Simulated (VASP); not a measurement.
# Li (I4/mmm) in VASP: notebook, part 2 of 2

VASP 6.6.1. Earlier steps stand in the parts before.

**3. Single point, PBEsol**

Contents of INCAR:

```
  PREC = Accurate
  ENCUT = 520
  EDIFF = 1E-6
  ISMEAR = 0
  SIGMA = 0.15
  LREAL = F
  LASPH = T
  NELM = 100
  ALGO = Fast
  ISIF = 2
  LWAVE = F
  LCHARG = F
  GGA = PS
  NBANDS = 8
```

Contents of KPOINTS:

```
regular mesh
0
Gamma
  22 22 22
```

Contents of POSCAR:

```
Li
1.0
   -1.9011067965      1.9011067965      1.4828633013
    1.9011067965     -1.9011067965      1.4828633013
    1.9011067965      1.9011067965     -1.4828633013
Li
1
Direct
    0.0000000000      0.0000000000      0.0000000000
```

Potentials or basis: VASP PAW PBE potentials, release 64 (Li_sv).

Run with:

```console
$ cat potpaw_PBE.64/Li_sv/POTCAR > POTCAR
$ mpirun -np 1 vasp_std > vasp.out
```

OUTCAR:

```text
PREC = Accurate
   ENCUT = 520
   EDIFF = 1E-6
   ISMEAR = 0
   LREAL = F
   LASPH = T
   NELM = 100
   ISIF = 2
   GGA = PS

 ion  position               nearest neighbor table
   1  0.000  0.000  0.000-

  LATTYP: Found a body centered tetragonal cell.
 ALAT       =     3.8022135930
 C/A-ratio  =     0.7800000000

  Lattice vectors:

 A1 = (  -1.9011067965,   1.9011067965,   1.4828633013)
 A2 = (   1.9011067965,  -1.9011067965,   1.4828633013)
 A3 = (   1.9011067965,   1.9011067965,  -1.4828633013)

Analysis of symmetry for initial positions (statically):
=====================================================================
 Subroutine PRICEL returns:
 Original cell was already a primitive cell.

 Routine SETGRP: Setting up the symmetry group for a
 body centered tetragonal supercell.

 Subroutine GETGRP returns: Found 16 space group operations
 (whereof 16 operations were pure point group operations)
 out of a pool of 16 trial point group operations.

The static configuration has the point symmetry D_4h.

Analysis of symmetry for dynamics (positions and initial velocities):
=====================================================================
 Subroutine PRICEL returns:
 Original cell was already a primitive cell.

 Routine SETGRP: Setting up the symmetry group for a
 body centered tetragonal supercell.

 Subroutine GETGRP returns: Found 16 space group operations
 (whereof 16 operations were pure point group operations)
 out of a pool of 16 trial point group operations.

The dynamic configuration has the point symmetry D_4h.

 Subroutine INISYM returns: Found 16 space group operations
 (whereof 16 operations are pure point group operations),
 and found     1 'primitive' translations

----------------------------------------------------------------------------------------

                                     Primitive cell

  volume of cell :      21.4375

  direct lattice vectors                    reciprocal lattice vectors
    -1.901106796  1.901106796  1.482863301     0.000000000  0.263004688  0.337185498
     1.901106796 -1.901106796  1.482863301     0.263004688  0.000000000  0.337185498
     1.901106796  1.901106796 -1.482863301     0.263004688  0.263004688  0.000000000

  length of vectors
     3.070390476  3.070390476  3.070390476     0.427627789  0.427627789  0.371944797

  position of ions in fractional coordinates (direct lattice)
     0.000000000  0.000000000  0.000000000

  ion indices of the primitive-cell ions
   primitive index   ion index
                 1           1

----------------------------------------------------------------------------------------

 KPOINTS: regular mesh

Automatic generation of k-mesh.
 Grid dimensions read from file:
 generate k-points for:   22   22   22

 Generating k-lattice:

  Cartesian coordinates                     Fractional coordinates (reciprocal lattice)
     0.000000000  0.011954759  0.015326614     0.045454545 -0.000000000  0.000000000
     0.011954759  0.000000000  0.015326614    -0.000000000  0.045454545  0.000000000
     0.011954759  0.011954759  0.000000000     0.000000000  0.000000000  0.045454545

  Length of vectors
     0.019437627  0.019437627  0.016906582

  Shift w.r.t. Gamma in fractional coordinates (k-lattice)
     0.000000000  0.000000000  0.000000000

 Subroutine IBZKPT returns following result:
 ===========================================

 Found    834 irreducible k-points:

 Following reciprocal coordinates:
            Coordinates               Weight
  0.000000  0.000000  0.000000      1.000000
  0.045455  0.000000  0.000000      8.000000
  0.090909  0.000000  0.000000      8.000000
  0.136364  0.000000  0.000000      8.000000
  0.181818  0.000000  0.000000      8.000000
  0.227273  0.000000  0.000000      8.000000
[... 16 lines left out ...]
  0.500000  0.045455  0.000000     16.000000
 -0.454545  0.045455  0.000000     16.000000
 [... further k-points ...]
   k-points           NKPTS =    834   k-points in BZ     NKDIM =    834   number of bands    NBANDS=      8
   number of dos      NEDOS =    301   number of ions     NIONS =      1
   total plane-waves  NPLWV =  13824
   dimension x,y,z NGX =    24 NGY =   24 NGZ =   24
   dimension x,y,z NGXF=    48 NGYF=   48 NGZF=   48
   ions per type =               1
   NGX,Y,Z   is equivalent  to a cutoff of  12.99, 12.99, 12.99 a.u.
   NGXF,Y,Z  is equivalent  to a cutoff of  25.99, 25.99, 25.99 a.u.
 SYSTEM =  unknown system
   PREC   = accura    normal or accurate (medium, high low for compatibility)
   ISTART =      0    job   : 0-new  1-cont  2-samecut
   ICHARG =      2    charge: 1-file 2-atom 10-const
   ISPIN  =      1    spin polarized calculation?
   LNONCOLLINEAR =      F non collinear calculations
   LSORBIT =      F    spin-orbit coupling
   LASPH  =      T    aspherical Exc in radial PAW
   ENCUT  =  520.0 eV  38.22 Ry    6.18 a.u.   5.71  5.71  5.71*2*pi/ulx,y,z
   NELM   =    100;   NELMIN=  2; NELMDL= -5     # of ELM steps
   EDIFF  = 0.1E-05   stopping-criterion for ELM
   LREAL  =      F    real-space projection
   EDIFFG = 0.1E-04   stopping-criterion for IOM
   NSW    =      0    number of steps for IOM
   IBRION =     -1    ionic relax: 0-MD 1-quasi-New 2-CG
   NFREE  =      0    steps in history (QN), initial steepest desc. (CG)
   ISIF   =      2    stress and relaxation
   ISYM   =      2    0-nonsym 1-usesym 2-fastsym
   POTIM  = 0.5000    time-step for ionic-motion
   TEBEG  =    0.0;   TEEND  =   0.0 temperature during run
   PSTRESS=    0.0 pullay stress
   NELECT =       3.0000    total number of electrons
   NUPDOWN=      -1.0000    fix difference up-down
   EMIN   =  10.00;   EMAX   =-10.00  energy-range for DOS
   EFERMI =   0.00;   METHOD = LEGACY
   ISMEAR =     0;   SIGMA  =   0.15  broadening in eV -4-tet -1-fermi 0-gaus
   EFERMI_NEDOS =   21; number of points for ismear=-14 and -15
   IALGO  =     68    algorithm
   IMIX   =      4    mixing-type and parameters
     AMIX     =   0.40;   BMIX     =  1.00
     AMIX_MAG =   1.60;   BMIX_MAG =  1.00
  volume/ion in A,a.u.               =      21.44       144.67
  Fermi-wavevector in a.u.,A,eV,Ry     =   0.849944  1.606162  9.828924  0.722406
  Thomas-Fermi vector in A             =   1.965845
   LORBIT       =      0    0 simple, 1 ext, 2 COOP (PROOUT), +10 PAW based schemes
   GGA     = PS    functional components
   LHFCALC =     F    Hartree Fock is set to
   AEXX    =    0.0000 exact exchange contribution
   IVDW    =     0    specifies the selected vdW correction
   LEPSILON=     F    determine dielectric tensor
   LRPA    =     F    only Hartree local field effects (RPA)
 non-spin polarized calculation
 RMM-DIIS sequential band-by-band and
 Gauss-broadening in eV      SIGMA  =   0.15
  energy-cutoff  :      520.00
  volume of cell :       21.44
 maximum number of plane-waves:       592
   NGX = 11   NGY = 11   NGZ = 11

 number of electron       2.9999996 magnetization

 Free energy of the ion-electron system (eV)
  ---------------------------------------------------
  ext. energy  EPLUGINS =         0.00000000
  ---------------------------------------------------
  free energy    TOTEN  =        -1.94841642 eV

  energy without entropy =       -1.94326249  energy(sigma->0) =       -1.94583946

 E-fermi :   0.4666     XC(G=0):  -6.8826

 val. band max:        0.4618150204   @ k =  -0.1818  -0.3182   0.1364
 cond. band min:       0.4937904222   @ k =   0.4545   0.3182   0.0909
 fundamental gap:      0.0319754018
 Fermi energy:         0.4665739116

 k-point     1 :       0.0000    0.0000    0.0000
  band No.  band energies     occupation
      1     -45.5880      2.00000
      2      -3.0017      2.00000
      3      12.9659      0.00000
      4      12.9660      0.00000
      5      15.6135      0.00000
      6      16.1287      0.00000
      7      17.7462      0.00000
      8      21.5326      0.00000
[... 243 lines left out ...]
 k-point    24 :      -0.4545    0.0455    0.0000
  band No.  band energies     occupation
      1     -45.5680      2.00000
      2       0.6446      0.09321
      3       5.1545      0.00000
      4       9.4069      0.00000
      5      10.5146      0.00000
      6      13.2270      0.00000
      7      16.3861      0.00000
      8      20.7644      0.00000

 [... further k-points ...]
[... 5 lines left out ...]
  --------------------------------------------------------------------------------------
  -------------------------------------------------------------------------------------
  Total       -0.2103581     -0.2103581      0.1230483      0.0000000      0.0000000      0.0000000
  in kB      -15.7215608    -15.7215608      9.1962747      0.0000000      0.0000000      0.0000000
  external PRESSURE =      -7.4156157 kB  Pullay stress =       0.0000000 kB

 VOLUME and BASIS-vectors are now :
 -----------------------------------------------------------------------------
  energy-cutoff  :      520.00
  volume of cell :       21.44
      direct lattice vectors                 reciprocal lattice vectors
    -1.901106796  1.901106796  1.482863301     0.000000000  0.263004688  0.337185498
     1.901106796 -1.901106796  1.482863301     0.263004688  0.000000000  0.337185498
     1.901106796  1.901106796 -1.482863301     0.263004688  0.263004688  0.000000000

 POSITION                                       TOTAL-FORCE (eV/Angst)
 -----------------------------------------------------------------------------------
      0.00000      0.00000      0.00000        -0.000000      0.000000     -0.000000
 -----------------------------------------------------------------------------------
    total drift:                               -0.000000      0.000000      0.000000

  FREE ENERGIE OF THE ION-ELECTRON SYSTEM (eV)
  ---------------------------------------------------
  free  energy   TOTEN  =        -1.9484164244 eV

  energy  without entropy=       -1.9432624857  energy(sigma->0) =       -1.94583946
```

stdout:

```text
POSCAR found type information on POSCAR Li
 POSCAR found :  1 types and       1 ions
 scaLAPACK will be used
 -----------------------------------------------------------------------------
|                                                                             |
|                                                                             |
|     You enforced a specific xc type in the INCAR file but a different       |
|     I HOPE YOU KNOW WHAT YOU ARE DOING!                                     |
|                                                                             |
 -----------------------------------------------------------------------------

 LDA part: xc-table for (Slater+PW92), standard interpolation
 POSCAR, INCAR and KPOINTS ok, starting setup
 FFT: planning ... GRIDC
 FFT: planning ... GRID_SOFT
 FFT: planning ... GRID
 WAVECAR not read
 entering main loop
WARNING in EDDRMM: call to ZHEGV failed, returncode =   6  3      7
WARNING in EDDRMM: call to ZHEGV failed, returncode =   8  4      7
WARNING in EDDRMM: call to ZHEGV failed, returncode =   6  3      7
WARNING in EDDRMM: call to ZHEGV failed, returncode =   6  3      4
WARNING in EDDRMM: call to ZHEGV failed, returncode =   6  3      6
WARNING in EDDRMM: call to ZHEGV failed, returncode =   8  4      7
```

Run time: 52 s. Hardware: 1 thread of Intel Xeon 6975P-C (Granite Rapids), shared host; peak memory 0.22 GiB.

What came out:

```
Free energy            : -1.9484 eV
Band gap on the k mesh : none (metal or under the smearing width)
```

Caveat: the cutoff is under 1.25 times the usual one of these potentials, so pressure, stress and relaxed cells hold a basis-set (Pulay) error; the PAW data sets were made with another functional, which shifts forces and pressure a little.

**4. Single point, PBEsol**

Contents of INCAR:

```
SYSTEM = Li
PREC = Accurate ; ENCUT = 520
EDIFF = 1E-7 ; ISMEAR = 0
SIGMA = 0.15 ; LREAL = .FALSE.
LASPH = .TRUE. ; NELM = 100
ALGO = Fast ; ISIF = 2
LWAVE = .FALSE. ; LCHARG = .FALSE.
GGA = PS ; NBANDS = 8
```

Contents of KPOINTS:

```
regular mesh
0
G
  22 22 22
  0 0 0
```

Contents of POSCAR:

```
Li
1.0
   -1.6034555724      1.6034555724      2.0844922441
    1.6034555724     -1.6034555724      2.0844922441
    1.6034555724      1.6034555724     -2.0844922441
Li
1
Direct
    0.0000000000      0.0000000000      0.0000000000
```

Run with:

```console
$ cat potpaw_PBE.64/Li_sv/POTCAR > POTCAR
$ mpirun -np 1 vasp_std > vasp.out
```

Wall time 68 s (1 thread of Intel Xeon 6975P-C (Granite Rapids), shared host); peak memory 0.22 GiB.

Results (log left out):

```yaml
Free_energy: -1.9671 eV
Band_gap_on_the_k_mesh: none (metal or under the smearing width)
```

Levels at points of the mesh, in eV from the Fermi level:
```csv
k point,band 1,band 2,band 3,band 4,band 5
"(0.00, 0.00, 0.00)",-46.01,-3.49,13.75,13.88,13.88
"(0.50, 0.00, 0.00)",-45.99,0.02,2.77,11.52,12.55
"(0.50, 0.50, 0.00)",-45.99,1.15,4.15,8.38,8.76
"(0.50, 0.50, 0.50)",-45.99,2.24,5.25,7.38,7.38
```

Caveat: the cutoff is under 1.25 times the usual one of these potentials, so pressure, stress and relaxed cells hold a basis-set (Pulay) error; the PAW data sets were made with another functional, which shifts forces and pressure a little.
